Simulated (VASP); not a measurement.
MgPd, 2 atoms in the cell. Symmetry: Pm-3m, No. 221, cubic system. The conventional cell has a = 3.129 Å, b = 3.129 Å, c = 3.129 Å, α = 90.00°, β = 90.00°, γ = 90.00°. Mg (site symmetry m-3m) has 8 Pd at 2.71 Å as nearest neighbours. Pd (site symmetry m-3m) has 8 Mg at 2.71 Å as nearest neighbours.  The cell isn't the ideal one: relaxed again under DFT PBE+D3(BJ), scalar-relativistic, plane waves, PAW.

| Quantity | Value |
| --- | --- |
| Program | VASP 6.6.1 |
| Task | single point |
| Functional | PBE |
| Dispersion | D3(BJ) |
| Potentials or basis | VASP PAW PBE potentials, release 64 (Mg, Pd) |
| Cutoff | 520 eV |
| k mesh | 14 × 14 × 14 |
| Occupations | gaussian, width 0.1 eV |
| Spin | no spin polarisation |
| Dipole correction | no |
| Further INCAR settings | ALGO = Fast; EDIFF = 1e-07; NBANDS = 13 |

Potentials or basis: VASP PAW PBE potentials, release 64 (Mg, Pd).

Launch:

```console
$ cat potpaw_PBE.64/Mg/POTCAR potpaw_PBE.64/Pd/POTCAR > POTCAR
$ mpirun -np 1 vasp_std > vasp.out
```

Hardware: 1 thread of Intel(R) Xeon(R) Platinum 8488C (Sapphire Rapids), with other jobs on the host.

**Question.** Estimate the wall time of this run.

**Answer.** It took 22 s on 1 thread of Intel(R) Xeon(R) Platinum 8488C (Sapphire Rapids) (shared host), peak memory 0.18 GiB. Counts: scf iterations 14, k points 120.
